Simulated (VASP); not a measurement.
# Lattice of SrCo2P2, functional by functional, part 2 of 3

Aim: relax SrCo2P2 at several levels of theory and compare the cells. The starting structure is a measured crystal structure from the Crystallography Open Database. The first relaxation on each setting starts from this cell expanded by 3 % in volume.

VASP 6.6.1.

Results so far: PBEsol 15.83 Å³ an atom; LDA 15.40 Å³ an atom.

## 4. Relaxation with PBE

Level of this step: PBE, spin-polarised from an antiferromagnetic start; plane waves and PAW (Sr_sv, Co, P) (VASP).

PBE, the usual starting point, adds the gradient of the density. This run starts from the cell of an earlier relaxation, which isn't shown; the restart sets up the plane waves anew.

INCAR

```
SYSTEM = SrCo2P2
PREC = Accurate
ENCUT = 450
EDIFF = 1E-06
NELM = 100
ISMEAR = 1
SIGMA = 0.15
LREAL = .FALSE.
ALGO = Normal
GGA = PE
NBANDS = 27
ISPIN = 2
MAGMOM = 0 2 -2 0 0
LASPH = .TRUE.
LMAXMIX = 4
LORBIT = 11
LWAVE = .FALSE.
LCHARG = .FALSE.
KPAR = 8
IBRION = 2
NSW = 50
ISIF = 3
EDIFFG = -0.006
```

POSCAR

```
SrCo2P2
1.0
    0.0000000000     -3.7327668470      0.0000000000
   -3.7327668470      0.0000000000      0.0000000000
    1.8663834235     -1.8663834235     -5.9341129310
Sr Co P
1 2 2
Direct
    0.0000000000      0.0000000000      0.0000000000
    0.2500000000      0.2500000000      0.5000000000
    0.7500000000      0.7500000000      0.5000000000
    0.6495609326      0.3504390674      0.7008781349
    0.3504390674      0.6495609326      0.2991218651
```

KPOINTS

```
Automatic mesh
0
Gamma
8 8 8
0 0 0
```

The projector-augmented-wave data sets are Sr_sv, Co and P (PBE family, release 64).

Command:

```sh
mpirun -np 8 vasp_std
```

The program printed:

```text
[banner, memory and clock lines left out]
running    8 mpi-ranks, on    1 nodes
[...]
[... a notice as in an earlier step ...]

 LDA part: xc-table for (Slater+PW92), standard interpolation
 POSCAR, INCAR and KPOINTS ok, starting setup
[...]
entering main loop
       N       E                     dE             d eps       ncg     rms          rms(c)
DAV:   1     0.265783486790E+03    0.26578E+03   -0.15679E+04  6372   0.133E+03
DAV:   2    -0.112136486927E+02   -0.27700E+03   -0.26609E+03  6408   0.319E+02
DAV:   3    -0.334022916982E+02   -0.22189E+02   -0.21654E+02  7836   0.102E+02
DAV:   4    -0.344044064884E+02   -0.10021E+01   -0.99587E+00 10383   0.199E+01
[...]
DAV:  15    -0.306540419604E+02    0.10221E-04   -0.62228E-05 10125   0.958E-02    0.377E-02
DAV:  16    -0.306540422695E+02   -0.30919E-06   -0.13833E-05  9772   0.361E-02    0.139E-02
DAV:  17    -0.306540422141E+02    0.55409E-07   -0.95936E-07  4306   0.108E-02
   1 F= -.30654042E+02 E0= -.30649985E+02  d E =-.306540E+02  mag=    -0.0000
[... from here on, the cycles between the ionic steps are left out ...]
   2 F= -.30653993E+02 E0= -.30649935E+02  d E =0.491458E-04  mag=    -0.0000
   3 F= -.30654040E+02 E0= -.30650002E+02  d E =0.223890E-05  mag=    -0.0000
   4 F= -.30654043E+02 E0= -.30649998E+02  d E =-.746852E-06  mag=    -0.0000
   5 F= -.30654043E+02 E0= -.30649994E+02  d E =-.693119E-06  mag=    -0.0000
[...]
reached required accuracy - stopping structural energy minimisation
```

The job ended after 50 s (8 MPI ranks of Intel Xeon 6975P-C (Granite Rapids), shared host; peak memory 3 GiB; 6.5 min of CPU time).

From OUTCAR (step 4):

```text
  Total       -0.0281475     -0.0281475     -0.0142999      0.0000000      0.0000000      0.0000000
  in kB       -0.5453772     -0.5453772     -0.2770700      0.0000000      0.0000000      0.0000000
  external PRESSURE =      -0.4559415 kB  Pullay stress =       0.0000000 kB

 POSITION                                       TOTAL-FORCE (eV/Angst)
 -----------------------------------------------------------------------------------
     -0.00000     -0.00000     -0.00000         0.000000     -0.000000      0.000000
      0.00000     -1.86643     -2.96716        -0.000000      0.000000      0.000000
     -1.86643     -3.73286     -2.96716         0.000000      0.000000      0.000000
      0.00000     -3.73286     -4.15923        -0.000000      0.000000     -0.002750
     -1.86643     -1.86643     -1.77508         0.000000     -0.000000      0.002750
 -----------------------------------------------------------------------------------
    total drift:                                0.000000     -0.000000     -0.000000

  FREE ENERGIE OF THE ION-ELECTRON SYSTEM (eV)
  ---------------------------------------------------
  free  energy   TOTEN  =       -30.6540429073 eV

  energy  without entropy=      -30.6418952727  energy(sigma->0) =      -30.64999370

[... 3 parts as in an earlier step ...]

[... 2 further parts left out ...]
[key lines of the parts left out:]
E-fermi :   7.3248
```

With PBE the relaxed cell holds 16.538 Å³ an atom, -1.04 % against the measured cell, with a = 3.733 Å and c = 11.869 Å. That is +4.47 % from PBEsol.

## 5. Relaxation with PBEsol + D3(BJ)

D3 with Becke-Johnson damping keeps a finite attraction at short range. This run starts from the cell of an earlier relaxation, which isn't shown; the restart sets up the plane waves anew.

INCAR: that of step 4 with these lines changed.

```diff
@@ -9,3 +9,4 @@
 ALGO = Normal
-GGA = PE
+GGA = PS
+IVDW = 12
 NBANDS = 27
```

POSCAR

```
SrCo2P2
1.0
    0.0000000000     -3.6412048143      0.0000000000
   -3.6412048143      0.0000000000      0.0000000000
    1.8206024072     -1.8206024072     -5.7214450312
Sr Co P
1 2 2
Direct
    0.0000000000      0.0000000000      0.0000000000
    0.2500000000      0.2500000000      0.5000000000
    0.7500000000      0.7500000000      0.5000000000
    0.6456065289      0.3543934711      0.7087869422
    0.3543934711      0.6456065289      0.2912130578
```

KPOINTS is that of step 4.

Command:

```sh
mpirun -np 8 vasp_std
```

The program printed:

```text
[banner, memory and clock lines left out]
running    8 mpi-ranks, on    1 nodes
[...]
[... a notice as in an earlier step ...]

 [... a notice as in an earlier step ...]

 LDA part: xc-table for (Slater+PW92), standard interpolation
 POSCAR, INCAR and KPOINTS ok, starting setup
[...]
entering main loop
       N       E                     dE             d eps       ncg     rms          rms(c)
DAV:   1     0.265391393952E+03    0.26539E+03   -0.15779E+04  6372   0.136E+03
DAV:   2    -0.144705149825E+02   -0.27986E+03   -0.26886E+03  6402   0.324E+02
DAV:   3    -0.365865549428E+02   -0.22116E+02   -0.21507E+02  7766   0.102E+02
DAV:   4    -0.375864428034E+02   -0.99989E+00   -0.99215E+00 10530   0.200E+01
[...]
DAV:  15    -0.332957508531E+02    0.90544E-05   -0.10738E-05  9400   0.416E-02    0.521E-02
DAV:  16    -0.332957444551E+02    0.63980E-05   -0.16228E-05  9945   0.389E-02    0.116E-02
DAV:  17    -0.332957443267E+02    0.12840E-06   -0.19924E-06  6083   0.934E-03
   1 F= -.35335714E+02 E0= -.35333855E+02  d E =-.353357E+02  mag=     0.0000
[...]
reached required accuracy - stopping structural energy minimisation
```

The job ended after 24 s (8 MPI ranks; peak memory 2.9 GiB).

Parts of OUTCAR (step 5):

```text
 Edisp (eV)   -2.03997

  Total      -0.00062    -0.00062     0.01050     0.00000     0.00000    -0.00000
  in kB      -0.01316    -0.01316     0.22185     0.00000     0.00000    -0.00000
  external pressure =        0.07 kB  Pullay stress =        0.00 kB

 POSITION                                       TOTAL-FORCE (eV/Angst)
 -----------------------------------------------------------------------------------
      0.00000      0.00000      0.00000         0.000000     -0.000000      0.000000
      0.00000     -1.82060     -2.86072         0.000000      0.000000      0.000000
     -1.82060     -3.64120     -2.86072        -0.000000      0.000000      0.000000
      0.00000     -3.64120     -4.05529         0.000000     -0.000000     -0.001356
     -1.82060     -1.82060     -1.66616        -0.000000      0.000000      0.001356
 -----------------------------------------------------------------------------------
    total drift:                               -0.000000     -0.000000     -0.000000

  FREE ENERGIE OF THE ION-ELECTRON SYSTEM (eV)
  ---------------------------------------------------
  free  energy   TOTEN  =       -35.3357141878 eV

  energy  without entropy=      -35.3301372677  energy(sigma->0) =      -35.33385521

[... 3 parts as in an earlier step ...]

[... 2 further parts left out ...]
[key lines of the parts left out:]
E-fermi :   8.0333
```

With PBEsol + D3(BJ) the relaxed cell holds 15.171 Å³ an atom, -9.22 % against the measured cell, with a = 3.641 Å and c = 11.443 Å. That is -4.16 % from PBEsol.

## 6. Relaxation with r2SCAN

r2SCAN adds the kinetic-energy density, costs more than a GGA and is run with LASPH. This run starts from the cell of an earlier relaxation, which isn't shown; the restart sets up the plane waves anew.

INCAR: that of step 5 with these lines changed.

```diff
@@ -9,4 +9,4 @@
 ALGO = Normal
-GGA = PS
-IVDW = 12
+METAGGA = R2SCAN
+LASPH = .TRUE.
 NBANDS = 27
@@ -14,3 +14,2 @@
 MAGMOM = 0 2 -2 0 0
-LASPH = .TRUE.
 LMAXMIX = 4
```

POSCAR

```
SrCo2P2
1.0
    0.0000000000     -3.6855864051      0.0000000000
   -3.6855864051      0.0000000000      0.0000000000
    1.8427932026     -1.8427932026     -5.9804180840
Sr Co P
1 2 2
Direct
    0.0000000000      0.0000000000      0.0000000000
    0.2500000000      0.2500000000      0.5000000000
    0.7500000000      0.7500000000      0.5000000000
    0.6503396799      0.3496603201      0.6993206401
    0.3496603201      0.6503396799      0.3006793599
```

KPOINTS is that of step 5.

Command:

```sh
mpirun -np 8 vasp_std
```

The program printed:

```text
[banner, memory and clock lines left out]
running    8 mpi-ranks, on    1 nodes
[...]
[... a notice as in an earlier step ...]

 [... a notice as in an earlier step ...]

 LDA part: xc-table for (None), standard interpolation
 POSCAR, INCAR and KPOINTS ok, starting setup
[...]
entering main loop
       N       E                     dE             d eps       ncg     rms          rms(c)
DAV:   1     0.233084592654E+03    0.23308E+03   -0.16176E+04  6372   0.137E+03
DAV:   2    -0.519128852274E+02   -0.28500E+03   -0.27397E+03  6410   0.328E+02
DAV:   3    -0.749427066815E+02   -0.23030E+02   -0.22477E+02  7869   0.106E+02
DAV:   4    -0.760871387304E+02   -0.11444E+01   -0.11320E+01 11130   0.209E+01
[...]
DAV:  21    -0.636803249950E+02   -0.41636E-05   -0.46444E-05  9476   0.600E-02    0.101E-02
DAV:  22    -0.636803254544E+02   -0.45936E-06   -0.25215E-05  8570   0.735E-02    0.768E-03
DAV:  23    -0.636803256985E+02   -0.24407E-06   -0.24850E-06  5529   0.169E-02
   1 F= -.63680326E+02 E0= -.63679320E+02  d E =-.636803E+02  mag=     0.0000
[...]
reached required accuracy - stopping structural energy minimisation
```

The job ended after 1.7 min (8 MPI ranks; peak memory 3 GiB).

From OUTCAR (step 6):

```text
  Total        0.0086791      0.0086791      0.0079782      0.0000000      0.0000000     -0.0000000
  in kB        0.1711744      0.1711744      0.1573515      0.0000000      0.0000000     -0.0000000
  external PRESSURE =       0.1665668 kB  Pullay stress =       0.0000000 kB

 POSITION                                       TOTAL-FORCE (eV/Angst)
 -----------------------------------------------------------------------------------
      0.00000      0.00000      0.00000        -0.000000      0.000000      0.000000
      0.00000     -1.84279     -2.99021         0.000000     -0.000000      0.000000
     -1.84279     -3.68559     -2.99021         0.000000      0.000000      0.000000
     -0.00000     -3.68559     -4.18223         0.000000     -0.000000     -0.002345
     -1.84279     -1.84279     -1.79819        -0.000000      0.000000      0.002345
 -----------------------------------------------------------------------------------
    total drift:                               -0.000000     -0.000000     -0.000000

  FREE ENERGIE OF THE ION-ELECTRON SYSTEM (eV)
  ---------------------------------------------------
  free  energy   TOTEN  =       -63.6803256985 eV

  energy  without entropy=      -63.6773089036  energy(sigma->0) =      -63.67932010

 magnetization (x)
# of ion       s       p       d       tot
------------------------------------------
    1        0.000   0.000   0.000   0.000
    2        0.000  -0.000  -0.000  -0.000
    3       -0.000   0.000   0.000   0.000
    4        0.000   0.000   0.000   0.000
    5        0.000   0.000   0.000   0.000
--------------------------------------------------
tot          0.000   0.000   0.000   0.000

[... 2 parts as in an earlier step ...]

[... 2 further parts left out ...]
[key lines of the parts left out:]
E-fermi :   7.5414
```

With r2SCAN the relaxed cell holds 16.247 Å³ an atom, -2.78 % against the measured cell, with a = 3.686 Å and c = 11.961 Å. That is +2.63 % from PBEsol.

## 7. Relaxation with r2SCAN + rVV10

rVV10 adds a nonlocal correlation energy for dispersion. This run starts from the cell of an earlier relaxation, which isn't shown; the restart sets up the plane waves anew.

INCAR: that of step 6 with these lines changed.

```diff
@@ -10,2 +10,6 @@
 METAGGA = R2SCAN
+LUSE_VDW = .TRUE.
+IVDW_NL = 2
+BPARAM = 11.95
+CPARAM = 0.0093
 LASPH = .TRUE.
```

POSCAR

```
SrCo2P2
1.0
    0.0000000000     -3.6730783988      0.0000000000
   -3.6730783988      0.0000000000      0.0000000000
    1.8365391994     -1.8365391994     -5.9545523584
Sr Co P
1 2 2
Direct
    0.0000000000      0.0000000000      0.0000000000
    0.2500000000      0.2500000000      0.5000000000
    0.7500000000      0.7500000000      0.5000000000
    0.6494708263      0.3505291737      0.7010583475
    0.3505291737      0.6494708263      0.2989416525
```

KPOINTS is that of step 6.

Command:

```sh
mpirun -np 8 vasp_std
```

The program printed:

```text
[banner, memory and clock lines left out]
running    8 mpi-ranks, on    1 nodes
[...]
[... a notice as in an earlier step ...]

|                                                                             |
|               ----> ADVICE to this user running VASP <----                  |
|                                                                             |
|     You have switched on vdW-DFT.                                           |
|     This routine was written and supplied by Jiri Klimes. We recommend      |
|     that you carefully read and cite the following publications:            |
|       J. Klimes, D.R. Bowler, A. Michelides                                 |
|          J. Phys.: Cond Matt. 22 022201 (2010)                              |
|       J. Klimes, D.R. Bowler, A. Michelides                                 |
|          Phys. Rev. B. 83, 195131 (2011)                                    |
|     and references therein.                                                 |
[...]
Total rVV10 correction in eV:      0.7799605    42.7877309
Total rVV10 correction in eV:      0.7799605    42.7877309
Total rVV10 correction in eV:      0.7799605    42.7877309
DAV:  23    -0.628956520441E+02   -0.10667E-06   -0.15974E-06  5380   0.912E-03
Total rVV10 correction in eV:      0.7799656    42.7877309
Total rVV10 correction in eV:      0.7799656    42.7877309
Total rVV10 correction in eV:      0.7799656    42.7877309
Total rVV10 correction in eV:      0.7799656    42.7877309
Total rVV10 correction in eV:      0.7799656    42.7877309
Total rVV10 correction in eV:      0.7799656    42.7877309
Total rVV10 correction in eV:      0.7799656    42.7877309
Total rVV10 correction in eV:      0.7799656    42.7877309
Total rVV10 correction in eV:      0.7799612    42.7877309
Total rVV10 correction in eV:      0.7799612    42.7877309
Total rVV10 correction in eV:      0.7799612    42.7877309
Total rVV10 correction in eV:      0.7799612    42.7877309
Total rVV10 correction in eV:      0.7799612    42.7877309
Total rVV10 correction in eV:      0.7799612    42.7877309
Total rVV10 correction in eV:      0.7799612    42.7877309
Total rVV10 correction in eV:      0.7799612    42.7877309
   1 F= -.62895652E+02 E0= -.62895277E+02  d E =-.628957E+02  mag=    -0.0000
[...]
reached required accuracy - stopping structural energy minimisation
```

Elapsed: 2 min, on 8 MPI ranks; peak memory 4.2 GiB; 16 min of CPU time.

From OUTCAR (step 7):

```text
  Total        0.0115251      0.0115251     -0.0003150      0.0000000     -0.0000000      0.0000000
  in kB        0.2298511      0.2298511     -0.0062827      0.0000000     -0.0000000      0.0000000
  external PRESSURE =       0.1511398 kB  Pullay stress =       0.0000000 kB

 POSITION                                       TOTAL-FORCE (eV/Angst)
 -----------------------------------------------------------------------------------
      0.00000      0.00000      0.00000        -0.000000     -0.000000      0.000000
      0.00000     -1.83654     -2.97728         0.000000      0.000000      0.000000
     -1.83654     -3.67308     -2.97728        -0.000000     -0.000000      0.000000
      0.00000     -3.67308     -4.17449         0.000000     -0.000000      0.000044
     -1.83654     -1.83654     -1.78006        -0.000000      0.000000     -0.000044
 -----------------------------------------------------------------------------------
    total drift:                               -0.000000     -0.000000     -0.000000

  FREE ENERGIE OF THE ION-ELECTRON SYSTEM (eV)
  ---------------------------------------------------
  free  energy   TOTEN  =       -62.8956520441 eV

  energy  without entropy=      -62.8945262457  energy(sigma->0) =      -62.89527678

 magnetization (x)
# of ion       s       p       d       tot
------------------------------------------
    1        0.000   0.000   0.000   0.000
    2        0.000   0.000   0.000   0.000
    3       -0.000  -0.000  -0.000  -0.000
    4        0.000   0.000   0.000   0.000
    5        0.000   0.000   0.000   0.000
--------------------------------------------------
tot          0.000   0.000   0.000   0.000

[... 2 parts as in an earlier step ...]

[... 2 further parts left out ...]
[key lines of the parts left out:]
E-fermi :   7.6191
```

With r2SCAN + rVV10 the relaxed cell holds 16.067 Å³ an atom, -3.86 % against the measured cell, with a = 3.673 Å and c = 11.909 Å. That is +1.50 % from PBEsol.

## 8. Relaxation with optB86b-vdW

optB86b-vdW pairs nonlocal correlation with a less repulsive exchange of B86b form. This run starts from the cell of an earlier relaxation, which isn't shown; the restart sets up the plane waves anew.

INCAR: that of step 7 with these lines changed.

```diff
@@ -9,7 +9,7 @@
 ALGO = Normal
-METAGGA = R2SCAN
+GGA = MK
+AGGAC = 0
 LUSE_VDW = .TRUE.
-IVDW_NL = 2
-BPARAM = 11.95
-CPARAM = 0.0093
+PARAM1 = 0.1234
+PARAM2 = 1
 LASPH = .TRUE.
```

POSCAR

```
SrCo2P2
1.0
    0.0000000000     -3.7018402982      0.0000000000
   -3.7018402982      0.0000000000      0.0000000000
    1.8509201491     -1.8509201491     -5.8937390093
Sr Co P
1 2 2
Direct
    0.0000000000      0.0000000000      0.0000000000
    0.2500000000      0.2500000000      0.5000000000
    0.7500000000      0.7500000000      0.5000000000
    0.6477183183      0.3522816817      0.7045633634
    0.3522816817      0.6477183183      0.2954366366
```

KPOINTS is that of step 7.

Command:

```sh
mpirun -np 8 vasp_std
```

The program printed:

```text
[banner, memory and clock lines left out]
running    8 mpi-ranks, on    1 nodes
[...]
[... a notice as in an earlier step ...]

 [... a notice as in an earlier step ...]

 [... a notice as in an earlier step ...]

 LDA part: xc-table for (Slater+PW92), standard interpolation
 POSCAR, INCAR and KPOINTS ok, starting setup
[...]
entering main loop
       N       E                     dE             d eps       ncg     rms          rms(c)
DAV:   1     0.275616553621E+03    0.27562E+03   -0.15763E+04  6372   0.134E+03
DAV:   2    -0.184035143801E+01   -0.27746E+03   -0.26656E+03  6417   0.321E+02
DAV:   3    -0.239048210956E+02   -0.22064E+02   -0.21506E+02  7925   0.101E+02
DAV:   4    -0.248976535389E+02   -0.99283E+00   -0.98625E+00 10552   0.198E+01
[...]
DAV:  15    -0.213255050749E+02    0.71098E-05   -0.20946E-05  9787   0.628E-02    0.373E-02
DAV:  16    -0.213255038886E+02    0.11863E-05   -0.12312E-05  9382   0.310E-02    0.927E-03
DAV:  17    -0.213255039027E+02   -0.14121E-07   -0.10228E-06  4333   0.100E-02
   1 F= -.21325504E+02 E0= -.21322840E+02  d E =-.213255E+02  mag=     0.0000
[...]
reached required accuracy - stopping structural energy minimisation
```

Wall time 63 s (8 MPI ranks); peak memory 4.6 GiB.

From OUTCAR (step 8):

```text
  Total        0.0094008      0.0094008      0.0186968      0.0000000      0.0000000      0.0000000
  in kB        0.1864882      0.1864882      0.3708947      0.0000000      0.0000000      0.0000000
  external PRESSURE =       0.2479570 kB  Pullay stress =       0.0000000 kB

 POSITION                                       TOTAL-FORCE (eV/Angst)
 -----------------------------------------------------------------------------------
      0.00000      0.00000      0.00000         0.000000      0.000000      0.000000
      0.00000     -1.85092     -2.94687         0.000000     -0.000000      0.000000
     -1.85092     -3.70184     -2.94687        -0.000000      0.000000     -0.000000
      0.00000     -3.70184     -4.15251        -0.000000      0.000000      0.001017
     -1.85092     -1.85092     -1.74123         0.000000     -0.000000     -0.001017
 -----------------------------------------------------------------------------------
    total drift:                                0.000000     -0.000000     -0.000000

  FREE ENERGIE OF THE ION-ELECTRON SYSTEM (eV)
  ---------------------------------------------------
  free  energy   TOTEN  =       -21.3255039027 eV

  energy  without entropy=      -21.3175108077  energy(sigma->0) =      -21.32283954

[... 3 parts as in an earlier step ...]

[... 2 further parts left out ...]
[key lines of the parts left out:]
E-fermi :   7.4644
```

With optB86b-vdW the relaxed cell holds 16.153 Å³ an atom, -3.34 % against the measured cell, with a = 3.702 Å and c = 11.787 Å. That is +2.04 % from PBEsol.

(Continued in part 3 of 3.)

[Lines on the potential files, build, host, timing and source positions are cut from VASP's logs without a mark.]

[Logs are printed without paths, hosts, clocks, repeated set-up lines and the standing remarks that a program may print on its own settings, such as how far it seeks lower states.]

[Hosts, paths, dates, database ids (printed as entryN), source tags and the programs' standing remarks are cut or masked in the printed files.]
